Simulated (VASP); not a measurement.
A run of VASP 6.6.1 is set up as follows.

INCAR

```
SYSTEM = Mo2SeS3
  PREC = Accurate
  ENCUT = 520
  EDIFF = 1E-6
  ISMEAR = 0
  SIGMA = 0.05
  LREAL = .False.
  LASPH = .True.
  NELM = 100
  ALGO = Fast
  ISIF = 2
  LWAVE = .False.
  LCHARG = .True.
  LDIPOL = .True.
  IDIPOL = 3
  DIPOL = 0.5 0.5 0.499
  GGA = PE
  LELF = .True.
  LVHAR = .True.
  LVACPOTAV = .True.
```

Contents of KPOINTS:

```
Automatic mesh
0
Gamma
  10 10 1
  0 0 0
```

File POSCAR:

```
Mo2SeS3
1.0
    3.2172830351      0.0000000000      0.0000000000
   -1.6086415175      2.7862488396      0.0000000000
    0.0000000000      0.0000000000     37.8265758807
S Mo Se
6 4 2
Direct
    0.0000000000      0.0000000000      0.1982732993
    0.0000000000      0.0000000000      0.2797883638
    0.3333333300      0.6666666600      0.4556323122
    0.0000000000      0.0000000000      0.5443676878
    0.0000000000      0.0000000000      0.6258827523
    0.3333333300      0.6666666600      0.8017267007
    0.3333333300      0.6666666600      0.2390426991
    0.0000000000      0.0000000000      0.4152099689
    0.3333333300      0.6666666600      0.5851370876
    0.0000000000      0.0000000000      0.7613043574
    0.3333333300      0.6666666600      0.3701955864
    0.3333333300      0.6666666600      0.7162899750
```

Potentials or basis: VASP PAW PBE potentials, release 64 (S, Mo_sv, Se).

The run is started by

```bash
$ cat potpaw_PBE.64/S/POTCAR potpaw_PBE.64/Mo_sv/POTCAR potpaw_PBE.64/Se/POTCAR > POTCAR
$ mpirun -np 1 vasp_std > vasp.out
```

Problem. Predict the ionisation potential of the upper face.

Solution. 5.94 eV.

Problem. Estimate the largest force.

Solution. 0.222 eV/Å.

Problem. What does it give for the band gap on the k mesh?

Solution. 0.32 eV, indirect (least direct gap 0.46 eV).

Forces on the atoms (eV/Å):
```
S    0.000  0.000 -0.174
S    0.000  0.000  0.155
S    0.000  0.000  0.142
S    0.000  0.000 -0.134
S    0.000  0.000  0.155
S    0.000  0.000  0.183
Mo   0.000  0.000 -0.036
Mo   0.000  0.000  0.078
Mo   0.000  0.000 -0.020
Mo   0.000  0.000  0.093
Se   0.000  0.000 -0.221
Se   0.000  0.000 -0.222
```

The VASP run behind this took 7.9 min on one MPI rank of Intel Xeon Platinum 8488C (Sapphire Rapids). The host was shared, so the time is rough.
